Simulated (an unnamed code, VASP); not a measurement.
## MgSe in two plane-wave programs

Aim: how closely do two programs agree when they are given the same cell, functional and k mesh? The cell comes out of the VASP series on this material, whose earlier steps may have relaxed, scaled or displaced it; both programs get it as it stands.

Method: plane waves, with VASP 6.6.1 beside it; relaxation of cell and atoms at PBEsol, in the unnamed code.

### 1. The structure

The structure is cubic, space group Fm-3m (No. 225). The conventional cell has a = 5.448 Å, b = 5.448 Å, c = 5.448 Å, α = 90.00°, β = 90.00°, γ = 90.00°. Se has 6 Mg at 2.72 Å nearest. Mg has 6 Se at 2.72 Å nearest. Farther neighbours and most contacts between anions are not listed.

Structure file:

```cif
data_structure
_symmetry_space_group_name_H-M 'Fm-3m'
_symmetry_Int_Tables_number 225
_cell_length_a 5.4479
_cell_length_b 5.4479
_cell_length_c 5.4479
_cell_angle_alpha 90.000
_cell_angle_beta 90.000
_cell_angle_gamma 90.000
_cell_volume 161.69
loop_
_atom_site_label
_atom_site_type_symbol
_atom_site_symmetry_multiplicity
_atom_site_Wyckoff_symbol
_atom_site_fract_x
_atom_site_fract_y
_atom_site_fract_z
_atom_site_occupancy
Se1 Se 4 b 0.50000 0.00000 0.00000 1
Mg1 Mg 4 a 0.00000 0.00000 0.00000 1
```

### 2. The unnamed code: relaxation of cell and atoms, PBEsol

The unnamed code runs on its default PAW (the set named soft_2) files.

The relaxed volume is the usual yardstick between codes: its relative difference is about their pressure difference at one cell divided by the bulk modulus.

The input, input.yaml:

```yaml
crystal:
  lattice:
    - [0.0, 2.7239436445, 2.7239436445]
    - [2.7239436445, 0.0, 2.7239436445]
    - [2.7239436445, 2.7239436445, 0.0]
  atoms:
    - { symbol: Se, position: [0.5, 0.5, 0.5] }
    - { symbol: Mg, position: [0.0, 0.0, 0.0] }
hamiltonian:
  xc: pbesol
  pseudopotentials: { kind: paw }
kpoints:
  mp_grid: { grid: [8, 8, 8] }
scf:
  occupations: { method: gaussian, width: 0.03 }
relax:
  f_tol: 0.01
  max_steps: 60
  cell: { stress_tol: 0.05 }
output:
  forces: true
  stress: true
```

The run is started by

```
$ dft run input.yaml --threads 4 --pin off --max-ram 9216MiB --backend cpu --events-out ev --progress --plain --runs-dir out
```

Numbers of over 12 decimals in the logs are rounded to 6 here.

Output:

```text
Engine: dft, aarch64-unknown-linux-gnu
Pseudopotentials: kind: paw
Pseudopotential: Se, paw, valence charge 16, recommended cutoff 420 eV (normal), Se.paw
Pseudopotential: Mg, paw, valence charge 10, recommended cutoff 420 eV (normal), Mg.paw
Functional definition: PBEsol
  exchange = pbesol_x
  correlation = pbesol_c
Crystal: 2 atoms, lattice volume = 40.423 Å³
Basis set: ecut = 420 eV, 749 PW (Γ), exchange–correlation on 54×54×54 points (8 copies of the dense FFT grid, shifted against one another)
Bands: 17, of which v1, the nominal top of the filled ones, is band 13 counted from 1 (12 counted from 0)
Symmetry: 48 space group operations
Space group: Fm-3m (ITA 225), of the structure as read, at distance tolerance 3.4e-5 Å
k-points: 29 of 512
Non-local potential: Se, projectors of the file, l = 0: 2, l = 1: 2, l = 2: 3, l = 3: 1
Non-local potential: Mg, projectors of the file, l = 0: 3, l = 1: 2, l = 2: 1
PAW form: soft (Blöchl's): semilocal exchange-correlation on the pseudo side does not see the compensation charge
PAW frozen core: Se, regenerated for the run's functional, and the local potential with it (the file was generated under x = pbe(κ = 0.804, μ = 0.219515), c = pbe(β = 0.066725))
PAW frozen core: Mg, regenerated for the run's functional, and the local potential with it (the file was generated under x = pbe(κ = 0.804, μ = 0.219515), c = pbe(β = 0.066725))
PAW one-centre angular grid: Se, 590 points (default); XC on 64 Gauss nodes
PAW one-centre angular grid: Mg, 110 points (default); XC on 64 Gauss nodes
Initial density: superposition of atomic densities (neutral atoms: chi_scale 0, normalization atom), corrected by the library's trained network
Initial wavefunctions: pseudopotential atomic-orbital guess
Functional: x = pbesol(κ = 0.804, μ = 0.123457), c = pbesol(β = 0.046)
SCF iter   1: F=—  HF=-7338.785448 eV  |F-HF|=—  |Δ(HF+E_count)|=         —  Δρ=2.55e-3  dr2=3.20e-3  ethr=1.77e-3  ⟨swp⟩=5.9  Hψ=2373  notcnv=0
preconditioner: auto → none  [insulator: Δε(μ)=1.740 eV  Ē_g=11.225 eV  σ=0.030 eV  W_gap=1.00  n_scr=14 (ndim 8)  ℏωp=16.5 eV  f_vac=0.000  D(μ)=0.00/eV (n_scr^D=0)  ε∞_Penn≈3.2]
SCF iter   2: F=—  HF=-7338.783833 eV  |F-HF|=—  |Δ(HF+E_count)|=   1.61e-3  Δρ=1.04e-3  dr2=3.05e-4  ethr=1.23e-5  ⟨swp⟩=3.0  Hψ=1161  notcnv=0
SCF iter   3: F=—  HF=-7338.783828 eV  |F-HF|=—  |Δ(HF+E_count)|=   5.46e-6  Δρ=3.07e-4  dr2=2.00e-5  ethr=1.17e-6  ⟨swp⟩=2.4  Hψ=754  notcnv=0
SCF iter   4: F=—  HF=-7338.783838 eV  |F-HF|=—  |Δ(HF+E_count)|=   1.04e-5  Δρ=5.94e-5  dr2=7.17e-7  ethr=7.68e-8  ⟨swp⟩=1.0  Hψ=493  notcnv=0
iter 5 did not close the SCF: its close was put off for the readings that it lacked (scf_convergence_deferred on its scf_iter line)
SCF iter   5: F=-7338.783839 eV  HF=-7338.783839 eV  |F-HF|=1.76e-9  |Δ(HF+E_count)|=   2.92e-7  Δρ=2.72e-6  dr2=3.58e-9  ethr=2.76e-9  ⟨swp⟩=1.7  Hψ=632  notcnv=0
SCF iter   6: F=-7338.783839 eV  HF=-7338.783839 eV  |F-HF|=7.24e-10  |Δ(HF+E_count)|=  1.82e-10  Δρ=1.21e-6  dr2=8.04e-10  ethr=1.38e-11  ⟨swp⟩=2.0  Hψ=1629  notcnv=0
SCF 1 converged in 6 iterations: F = -7338.783839 eV  dr2 = 8.04e-10
  greatest PAW one-centre occupation: 1.000 electrons in one spin orbital (limit 2), on the Mg atom at site 1 (counted from 0), in its partial waves of l = 0
relax step   1: F+E_penalty+E_count = -7338.78383866 eV  Δ(F+E_penalty+E_count) = +0.000e0 eV  max|allowed force component| = 9.335e-29 eV/Å  Δτ_max = 0.0000 Å  P = +0.066 GPa  Ω = 40.423 Å³  (6 SCF iters, dr2 threshold 1.00e-7 eV, accepted)
[...]
relax step   2: F+E_penalty+E_count = -7338.78384323 eV  Δ(F+E_penalty+E_count) = -4.578e-6 eV  max|allowed force component| = 3.944e-30 eV/Å  Δτ_max = 0.0000 Å  P = -0.014 GPa  Ω = 40.472 Å³  energy of the carried Pulay correction = -3.384e-6 eV  (3 SCF iters, dr2 threshold 1.07e-8 eV, accepted)
[...]
relax step   3: F+E_penalty+E_count = -7338.78384824 eV  Δ(F+E_penalty+E_count) = -5.009e-6 eV  max|allowed force component| = 6.179e-30 eV/Å  Δτ_max = 0.0000 Å  P = -0.014 GPa  Ω = 40.472 Å³  stress off target by 1.42e-2 GPa  SCF on the basis re-selected at this cell (its energy is not comparable with the rows above)  (4 SCF iters)
basis re-selected at this cell: Δ(F+E_penalty+E_count) = -5.009e-6 eV, ΔP = -0.000 GPa vs the last step (what re-selecting the basis moved, of the pressure what is left beyond the Pulay correction that the steps carried, after the strain that the cell walked since its last selection, with what the two solves' SCF thresholds leave and, on support functions, any second-order correction that the steps lacked; it is no m [...]
SCF converged after 4 iterations
Free energy (F): -7338.783848 eV
Harris-Foulkes:  -7338.783848 eV  (|F-HF|=1.00e-11)
Internal energy: -7338.783848 eV  (E = F + TS)
E sigma→0 (E₀):  -7338.783848 eV
Fermi energy:    8.569400 eV
--- Per-component energies (eV) ---
  E_band       = -701.464749
  E_kinetic    = 196.928190
  E_local      = -3824.813031  (includes V_loc(G=0)·N_el)
  E_nonlocal   = -497.752915
  E_hartree    = 1684.989922
  E_xc         = -133.558940
  E_vxc        = -137.356882  (∫ρ·V_xc dr)
  E_paw        = -2148.762943  (= ΣΔE_a)
  E_vpaw       = 191.550579  (= ΣTr[D̂ρ^β])
  E_aug_tail   = -0.000610  (compensation charges beyond the density's cutoff)
  E_ewald      = -2616.880834
  E_core_change = 1.067313  (= ΣΔE_core)
  E_smearing   = -0.000000  (= −TS)
  E_closure    = -0.000000  (closes the sum)
  Σ components = -7338.783848   (vs F -7338.783848, Δ=0.00e0)
--- Forces (eV/Å), atoms counted from 1 ---
  atom   1  Se     0.00000000    -0.00000000    -0.00000000
  atom   2  Mg    -0.00000000     0.00000000     0.00000000
  max |Σ_I F_I| component: 1.08e-29 eV/Å
--- Stress (GPa, compression-positive) ---
       -0.014233      -0.000000      -0.000000
       -0.000000      -0.014233      -0.000000
       -0.000000      -0.000000      -0.014233
  P = ⅓ Tr σ = -0.0142 GPa (-0.142 kbar)
--- Relaxed structure (2 steps of the walk, 2 accepted, 1 SCFs on fresh bases) ---
  F+E_penalty+E_count = -7338.78384824 eV   max|allowed force component| = 6.179e-30 eV/Å   (the final SCF, on the basis selected at the relaxed cell)
  cell:  # Å, volume = 40.4723 Å³
    - [0, 2.725059, 2.725059]
    - [2.725059, 0, 2.725059]
    - [2.725059, 2.725059, 0]
  atoms:
    - { symbol: Se, position: [0.5, 0.5, 0.5] }
    - { symbol: Mg, position: [0, 0, 0] }
```

Elapsed: 1.3 s, on 4 threads of Arm Neoverse V1, shared host; peak memory 0.32 GiB.

### 3. VASP: relaxation of cell and atoms, PBEsol

The same cell, functional, mesh and smearing now go to VASP, with its own data sets and cutoff.

Lines of VASP's logs that name or quote its potential files are left out.

The input, INCAR:

```
SYSTEM = MgSe
PREC = Accurate
ENCUT = 450
EDIFF = 1E-06
NELM = 100
ISMEAR = 0
SIGMA = 0.03
LREAL = .FALSE.
ALGO = Normal
GGA = PS
NBANDS = 10
LORBIT = 11
LWAVE = .FALSE.
LCHARG = .FALSE.
KPAR = 4
IBRION = 2
NSW = 50
ISIF = 3
EDIFFG = -0.006
```

The input, POSCAR:

```
MgSe
1.0
    0.0000000000      2.7239436445      2.7239436445
    2.7239436445      0.0000000000      2.7239436445
    2.7239436445      2.7239436445      0.0000000000
Se Mg
1 1
Direct
    0.5000000000      0.5000000000      0.5000000000
    0.0000000000      0.0000000000      0.0000000000
```

The input, KPOINTS:

```
Automatic mesh
0
Gamma
8 8 8
0 0 0
```

PAW data sets: Se and Mg (PBE family, release 64).

The run is started by

```
$ mpirun -np 4 vasp_std
```

Output:

```text
[banner, memory and clock lines left out]
running    4 mpi-ranks, on    1 nodes
 distrk:  each k-point on    1 cores,    4 groups
 distr:  one band on    1 cores,    1 groups

 POSCAR found type information on POSCAR SeMg
 POSCAR found :  2 types and       2 ions
|                                                                             |
|               ----> ADVICE to this user running VASP <----                  |
|                                                                             |
|     You enforced a specific xc type in the INCAR file but a different       |
|     [... a line on the potential file left out ...]
|     I HOPE YOU KNOW WHAT YOU ARE DOING!                                     |
|                                                                             |

 LDA part: xc-table for (Slater+PW92), standard interpolation
 POSCAR, INCAR and KPOINTS ok, starting setup
 FFT: planning ... GRIDC
 FFT: planning ... GRID_SOFT
 FFT: planning ... GRID
 WAVECAR not read
 entering main loop
       N       E                     dE             d eps       ncg     rms          rms(c)
DAV:   1     0.199173759962E+02    0.19917E+02   -0.31236E+03   604   0.559E+02
DAV:   2    -0.707310927715E+01   -0.26990E+02   -0.25266E+02   718   0.931E+01
DAV:   3    -0.839903593423E+01   -0.13259E+01   -0.13224E+01   740   0.219E+01
DAV:   4    -0.840550408306E+01   -0.64681E-02   -0.64680E-02   682   0.165E+00
DAV:   5    -0.840553325134E+01   -0.29168E-04   -0.29168E-04   706   0.113E-01    0.292E+00
DAV:   6    -0.815366408371E+01    0.25187E+00   -0.44735E-01   612   0.266E+00    0.183E+00
DAV:   7    -0.810809432848E+01    0.45570E-01   -0.19460E-01   634   0.185E+00    0.878E-01
DAV:   8    -0.810579276753E+01    0.23016E-02   -0.82402E-03   638   0.497E-01    0.226E-01
DAV:   9    -0.810570548614E+01    0.87281E-04   -0.26236E-04   658   0.902E-02    0.116E-01
DAV:  10    -0.810570126045E+01    0.42257E-05   -0.12771E-04   650   0.488E-02    0.287E-02
DAV:  11    -0.810569873631E+01    0.25241E-05   -0.96233E-06   632   0.147E-02    0.584E-03
DAV:  12    -0.810569879709E+01   -0.60778E-07   -0.44923E-07   344   0.394E-03
   1 F= -.81056988E+01 E0= -.81056988E+01  d E =-.810570E+01
 curvature:   0.00 expect dE= 0.000E+00 dE for cont linesearch  0.000E+00
 trial: gam= 0.00000 g(F)=  0.140E-59 g(S)=  0.340E-08 ort = 0.000E+00 (trialstep = 0.100E+01)
 search vector abs. value=  0.350E-08
 reached required accuracy - stopping structural energy minimisation
```

From OUTCAR (step 3):

```text
ion  position               nearest neighbor table
   1  0.500  0.500  0.500-   2 2.72   2 2.72   2 2.72   2 2.72   2 2.72   2 2.72
   2  0.000  0.000  0.000-   1 2.72   1 2.72   1 2.72   1 2.72   1 2.72   1 2.72

  LATTYP: Found a face centered cubic cell.
 ALAT       =     5.4478872890

 Subroutine GETGRP returns: Found 48 space group operations
 (whereof 48 operations were pure point group operations)

The static configuration has the point symmetry O_h .

 Found     29 irreducible k-points:

   k-points           NKPTS =     29   k-points in BZ     NKDIM =     29   number of bands    NBANDS=     10

   dimension x,y,z NGX =    28 NGY =   28 NGZ =   28
   dimension x,y,z NGXF=    56 NGYF=   56 NGZF=   56

   ENCUT  =  450.0 eV  33.07 Ry    5.75 a.u.   6.66  6.66  6.66*2*pi/ulx,y,z

   NELECT =       8.0000    total number of electrons

 k-points in reciprocal lattice and weights: Automatic mesh
   0.00000000  0.00000000  0.00000000       0.002
   0.12500000  0.00000000  0.00000000       0.016
   0.25000000  0.00000000  0.00000000       0.016
   0.37500000  0.00000000  0.00000000       0.016
   0.50000000  0.00000000  0.00000000       0.008
   0.12500000  0.12500000  0.00000000       0.012
   0.25000000  0.12500000  0.00000000       0.047
   0.37500000  0.12500000  0.00000000       0.047
   0.50000000  0.12500000  0.00000000       0.047
[...]
-0.37500000  0.50000000  0.12500000       0.023
  -0.25000000  0.50000000  0.25000000       0.012

 average (electrostatic) potential at core
       1 -53.6171       2 -37.6804

 E-fermi :   3.3493

 k-point     1 :       0.0000    0.0000    0.0000
  band No.  band energies     occupation
      1      -9.8226      2.00000
      2       3.1584      2.00000
      3       3.1584      2.00000
      4       3.1584      2.00000
      5       5.6701      0.00000
      6      10.4904      0.00000
      7      10.4904      0.00000
      8      10.4904      0.00000
      9      13.1027      0.00000
    ...

 k-point     2 :       0.1250    0.0000    0.0000
  band No.  band energies     occupation
      1      -9.6886      2.00000
      2       1.9165      2.00000
      3       3.0554      2.00000
      4       3.0554      2.00000
      5       6.6471      0.00000
      6      10.1672      0.00000
      7      10.7209      0.00000
      8      10.7209      0.00000
      9      12.0823      0.00000
    ...

 k-point     3 :       0.2500    0.0000    0.0000
  band No.  band energies     occupation
      1      -9.3291      2.00000
      2       0.1043      2.00000
      3       2.8331      2.00000
      4       2.8331      2.00000
      5       7.1840      0.00000
      6      10.1738      0.00000
      7      10.1738      0.00000
      8      10.8689      0.00000
      9      12.6799      0.00000
    ...

  Total        0.0002168      0.0002168      0.0002168      0.0000000      0.0000000     -0.0000000
  in kB        0.0085937      0.0085937      0.0085937      0.0000000      0.0000000     -0.0000000
  external PRESSURE =       0.0085937 kB  Pullay stress =       0.0000000 kB

  energy-cutoff  :      450.00
  volume of cell :       40.42
      direct lattice vectors                 reciprocal lattice vectors
     0.000000000  2.723943644  2.723943644    -0.183557395  0.183557395  0.183557395
     2.723943644  0.000000000  2.723943644     0.183557395 -0.183557395  0.183557395
     2.723943644  2.723943644  0.000000000     0.183557395  0.183557395 -0.183557395

 POSITION                                       TOTAL-FORCE (eV/Angst)
 -----------------------------------------------------------------------------------
      2.72394      2.72394      2.72394         0.000000     -0.000000      0.000000
      0.00000      0.00000      0.00000        -0.000000      0.000000     -0.000000
 -----------------------------------------------------------------------------------
    total drift:                                0.000000      0.000000      0.000000

  FREE ENERGIE OF THE ION-ELECTRON SYSTEM (eV)
  ---------------------------------------------------
  free  energy   TOTEN  =        -8.1056987971 eV

  energy  without entropy=       -8.1056987971  energy(sigma->0) =       -8.10569880

 reached required accuracy - stopping structural energy minimisation

 total charge
# of ion       s       p       d       tot
------------------------------------------
    1        1.436   2.494   0.012   3.942
    2        0.142   0.123   0.034   0.298
--------------------------------------------------
tot          1.578   2.617   0.046   4.241

[... 3 further parts left out ...]
```

### 4. Differences

Known differences besides the PAW data sets themselves: both relaxations stop at a tolerance, which leaves soft axes loose, and VASP keeps its plane-wave basis; the data sets hold 26 valence electrons in the unnamed code (default PAW (the set named soft_2) files) and 8 in VASP; the cutoff is 420 eV in the unnamed code and 450 eV in VASP; the unnamed code makes its cores anew for this functional, VASP keeps those of its PBE data sets; VASP leaves aspherical gradient terms in its spheres out (LASPH is not set), the unnamed code keeps them; the unnamed code adds a Pulay correction to the stress that steers its cell, VASP none. Total energies have different zeros and are not compared.

The two programs side by side:

| quantity | unnamed code | VASP | difference |
| --- | --- | --- | --- |
| volume (Å³) | 40.47 | 40.42 | +0.12 % |
| edge a after relaxation, in the typed setting (Å) | 3.854 | 3.852 | +0.04 % |

The walks stopped with -0.01 GPa left in the unnamed code and 0.00 GPa in VASP; each walk ends within a tolerance, so the volume difference is uncertain by about these residues over the bulk modulus, most in soft cells.

### 5. Results

| Quantity | Value |
| --- | --- |
| difference in volume (relaxation of cell and atoms, PBEsol) | 0.12 % |

**Reading.** The difference in volume is 0.12 % (relaxation of cell and atoms, PBEsol), within the 1.2 % picked in this series as the mark of a large difference, as far as the stopping tolerances let one tell. Differences of this kind measure data sets and numerical settings, not the functional's error against experiment.

[Lines on the potential files, build, host, timing and source positions are cut from VASP's logs without a mark.]

[Logs are printed without paths, hosts, clocks, repeated set-up lines and the standing remarks that a program may print on its own settings, such as how far it seeks lower states.]

[Hosts, paths, dates, database ids (printed as entryN), source tags and the programs' standing remarks are cut or masked in the printed files.]
